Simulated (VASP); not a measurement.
Wanted: the native input for a VASP 6.6.1 run.

```yaml
Task: relaxation of the atoms
Functional: RPBE
Potentials_or_basis: VASP PAW PBE potentials, release 64 (Hg, Li_sv)
Cutoff: 520 eV
k_mesh: 6 × 6 × 1
Occupations: fermi-dirac, width 0.05 eV
Spin: no spin polarisation
Dipole_correction: yes
Atoms_held_fixed_from_0: "[0, 4, 1, 5]"
Further_INCAR_settings: ALGO = Normal; EDIFF = 1e-06; IBRION = 2; EDIFFG = -0.02; NSW = 40
```

The structure of LiHg lies in POSCAR:

```
LiHg
1.0
    3.2870000000      0.0000000000      0.0000000000
    0.0000000000      3.2870000000      0.0000000000
    0.0000000000      0.0000000000     26.5045000000
Hg Li
4 4
Selective dynamics
Direct
    0.5000000000      0.5000000000      0.2829708163  F F F
    0.5000000000      0.5000000000      0.4069874927  F F F
    0.5000000000      0.5000000000      0.5310041691  T T T
    0.5000000000      0.5000000000      0.6550208455  T T T
    0.0000000000      0.0000000000      0.3449791545  F F F
    0.0000000000      0.0000000000      0.4689958309  F F F
    0.0000000000      0.0000000000      0.5930125073  T T T
    0.0000000000      0.0000000000      0.7170291837  T T T
```

The input as run:

INCAR

```
SYSTEM = LiHg
PREC = Accurate ; ENCUT = 520
EDIFF = 1E-6 ; ISMEAR = -1
SIGMA = 0.05 ; LREAL = .False.
LASPH = .True. ; NELM = 60
ALGO = Normal ; ISIF = 2
LWAVE = .False. ; LCHARG = .False.
LDIPOL = .True. ; IDIPOL = 3
DIPOL = 0.5 0.5 0.500 ; GGA = RP
IBRION = 2 ; NSW = 40
EDIFFG = -0.02
```

KPOINTS

```
regular mesh
0
Gamma
  6 6 1
  0 0 0
```

Potentials or basis: VASP PAW PBE potentials, release 64 (Hg, Li_sv).

The run is started by

```console
$ cat potpaw_PBE.64/Hg/POTCAR potpaw_PBE.64/Li_sv/POTCAR > POTCAR
$ mpirun -np 1 vasp_std > vasp.out
```

Results of the run:

```yaml
Energy_gained_by_relaxing: 13.2 meV/atom
Ionic_steps: 11
Band_gap_on_the_k_mesh: none (metal or under the smearing width)
```

Wall time 15 min on 1 thread of Intel(R) Xeon(R) Platinum 8375C CPU @ 2.90GHz (Ice Lake), on a shared host, peak memory 0.39 GiB.
